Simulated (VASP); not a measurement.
# PIr2 (Fm-3m) in VASP: further runs, part 2 of 2

VASP 6.6.1.

## (4) Single point, r2SCAN

This run uses another cell than the first one, of 14.23 Å³/atom, 0.971 times its volume.

POSCAR reads:

```
PIr2
1.0
    0.0000000000      2.7738467641      2.7738467641
    2.7738467641      0.0000000000      2.7738467641
    2.7738467641      2.7738467641      0.0000000000
P Ir
1 2
Direct
    0.0000000000      0.0000000000      0.0000000000
    0.2500000000      0.2500000000      0.2500000000
    0.7500000000      0.7500000000      0.7500000000
```

INCAR.step1 reads:

```
PREC = Accurate
ENCUT = 520
ISMEAR = 0
SIGMA = 0.1
LREAL = False
LASPH = True
NELM = 100
NBANDS = 18
GGA = PE
ALGO = Normal
EDIFF = 1E-4
LWAVE = True
LCHARG = False
```

INCAR.step2 reads:

```
PREC = Accurate
ENCUT = 520
EDIFF = 1E-7
ISMEAR = 0
SIGMA = 0.1
LREAL = False
LASPH = True
NELM = 100
ALGO = Normal
ISIF = 2
LWAVE = False
LCHARG = False
METAGGA = R2SCAN
LMIXTAU = True
NBANDS = 18
ISTART = 1
```

KPOINTS reads:

```
Automatic mesh
0
Gamma
  14 14 14
```

Potentials or basis: VASP PAW PBE potentials, release 64 (P, Ir).

The run is started by

```bash
cat potpaw_PBE.64/P/POTCAR potpaw_PBE.64/Ir/POTCAR > POTCAR
cp INCAR.step1 INCAR
mpirun -np 1 vasp_std > vasp.out
cp INCAR.step2 INCAR
mpirun -np 1 vasp_std > vasp.out
```

OUTCAR:

```text
PREC = Accurate
   ENCUT = 520
   EDIFF = 1E-7
   ISMEAR = 0
   LREAL = False
   LASPH = True
   NELM = 100
   ISIF = 2
   METAGGA = R2SCAN
   ISTART = 1

 ion  position               nearest neighbor table
   1  0.000  0.000  0.000-   3 2.40   3 2.40   3 2.40   2 2.40   3 2.40   2 2.40   2 2.40   2 2.40

   2  0.250  0.250  0.250-   1 2.40   1 2.40   1 2.40   1 2.40   3 2.77   3 2.77   3 2.77   3 2.77
                             3 2.77   3 2.77
   3  0.750  0.750  0.750-   1 2.40   1 2.40   1 2.40   1 2.40   2 2.77   2 2.77   2 2.77   2 2.77
                             2 2.77   2 2.77

  LATTYP: Found a face centered cubic cell.
 ALAT       =     5.5476935282

  Lattice vectors:

 A1 = (   0.0000000000,   2.7738467641,   2.7738467641)
 A2 = (   2.7738467641,   0.0000000000,   2.7738467641)
 A3 = (   2.7738467641,   2.7738467641,   0.0000000000)

Analysis of symmetry for initial positions (statically):
=====================================================================
 Subroutine PRICEL returns:
 Original cell was already a primitive cell.

 Routine SETGRP: Setting up the symmetry group for a
 face centered cubic supercell.

 Subroutine GETGRP returns: Found 48 space group operations
 (whereof 48 operations were pure point group operations)
 out of a pool of 48 trial point group operations.

The static configuration has the point symmetry O_h .

Analysis of symmetry for dynamics (positions and initial velocities):
=====================================================================
 Subroutine PRICEL returns:
 Original cell was already a primitive cell.

 Routine SETGRP: Setting up the symmetry group for a
 face centered cubic supercell.

 Subroutine GETGRP returns: Found 48 space group operations
[... 121 lines left out ...]
   EFERMI_NEDOS =   21; number of points for ismear=-14 and -15
   IALGO  =     38    algorithm
   IMIX   =      4    mixing-type and parameters
     AMIX     =   0.40;   BMIX     =  1.00
     AMIX_MAG =   1.60;   BMIX_MAG =  1.00
  volume/ion in A,a.u.               =      14.23        96.02
  Fermi-wavevector in a.u.,A,eV,Ry     =   1.332166  2.517429 24.145797  1.774666
  Thomas-Fermi vector in A             =   2.461121
   LORBIT       =      0    0 simple, 1 ext, 2 COOP (PROOUT), +10 PAW based schemes
   METAGGA = R2SCAN    functional components
   LHFCALC =     F    Hartree Fock is set to
   AEXX    =    0.0000 exact exchange contribution
   IVDW    =     0    specifies the selected vdW correction
   LEPSILON=     F    determine dielectric tensor
   LRPA    =     F    only Hartree local field effects (RPA)
 non-spin polarized calculation
 Gauss-broadening in eV      SIGMA  =   0.10
  energy-cutoff  :      520.00
  volume of cell :       42.69
 maximum number of plane-waves:      1173
 NGX is ok and might be reduce to    30
   NGX = 15   NGY = 15   NGZ = 15

 number of electron      23.0000000 magnetization

 Free energy of the ion-electron system (eV)
  ---------------------------------------------------
  ext. energy  EPLUGINS =         0.00000000
  ---------------------------------------------------
  free energy    TOTEN  =      -115.13024968 eV

  energy without entropy =     -115.12712187  energy(sigma->0) =     -115.12868577

 E-fermi :   9.7226     XC(G=0): -13.9873

 val. band max:        9.7218089938   @ k =   0.5000   0.3571   0.1429
 cond. band min:       9.7635783320   @ k =  -0.1429   0.0714   0.0000
 fundamental gap:      0.0417693382
 Fermi energy:         9.7226377172

 k-point     1 :       0.0000    0.0000    0.0000
  band No.  band energies     occupation
      1      -5.4057      2.00000
      2       1.7649      2.00000
      3       1.7649      2.00000
      4       1.7649      2.00000
      5       3.6123      2.00000
      6       3.6123      2.00000
[... 481 lines left out ...]
      5       4.1558      2.00000
      6       4.5906      2.00000
[... 10 lines left out ...]
     17      17.5066      0.00000
     18      17.5256      0.00000

 [... further k-points ...]

------------------------ aborting loop because EDIFF is reached ----------------------------------------

  FORCE on cell =-STRESS in cart. coord.  units (eV):
  Direction    XX          YY          ZZ          XY          YZ          ZX
  --------------------------------------------------------------------------------------
  -------------------------------------------------------------------------------------
  Total        0.4199108      0.4199108      0.4199108     -0.0000000      0.0000000      0.0000000
  in kB       15.7612328     15.7612328     15.7612328     -0.0000000      0.0000000      0.0000000
  external PRESSURE =      15.7612328 kB  Pullay stress =       0.0000000 kB

 VOLUME and BASIS-vectors are now :
 -----------------------------------------------------------------------------
  energy-cutoff  :      520.00
  volume of cell :       42.69
      direct lattice vectors                 reciprocal lattice vectors
     0.000000000  2.773846764  2.773846764    -0.180255091  0.180255091  0.180255091
     2.773846764  0.000000000  2.773846764     0.180255091 -0.180255091  0.180255091
     2.773846764  2.773846764  0.000000000     0.180255091  0.180255091 -0.180255091

 POSITION                                       TOTAL-FORCE (eV/Angst)
 -----------------------------------------------------------------------------------
      0.00000      0.00000      0.00000         0.000000      0.000000      0.000000
      1.38692      1.38692      1.38692        -0.000000     -0.000000     -0.000000
      4.16077      4.16077      4.16077         0.000000      0.000000      0.000000
 -----------------------------------------------------------------------------------
    total drift:                               -0.000000      0.000000      0.000000

  FREE ENERGIE OF THE ION-ELECTRON SYSTEM (eV)
  ---------------------------------------------------
  free  energy   TOTEN  =      -115.1302496838 eV

  energy  without entropy=     -115.1271218660  energy(sigma->0) =     -115.12868577
```

Wall time 3.1 min (1 thread of Intel Xeon 6975P-C (Granite Rapids), shared host); peak memory 0.22 GiB.

Results:

| Quantity | Value |
| --- | --- |
| Free energy | -115.1302 eV |
| Pressure | 1.6 GPa |
| Band gap on the k mesh | none (metal or under the smearing width) |

Levels at points of the mesh, in eV from the Fermi level:
```
           k point  band 9  band 10  band 11  band 12  band 13  band 14  band 15  band 16
(0.00, 0.00, 0.00)   -0.66     0.82     1.71     1.71     4.63     4.63     4.63     5.19
(0.50, 0.00, 0.00)   -2.95    -2.68    -2.68    -2.60     4.05     4.55     4.55     8.53
(0.50, 0.50, 0.00)   -2.60    -0.90    -0.90    -0.16     1.56     1.83     5.71     6.91
```

Caveat: the PAW data sets were made with another functional, which shifts forces and pressure a little. The run has no spin-orbit coupling, so splittings on Ir are missing.
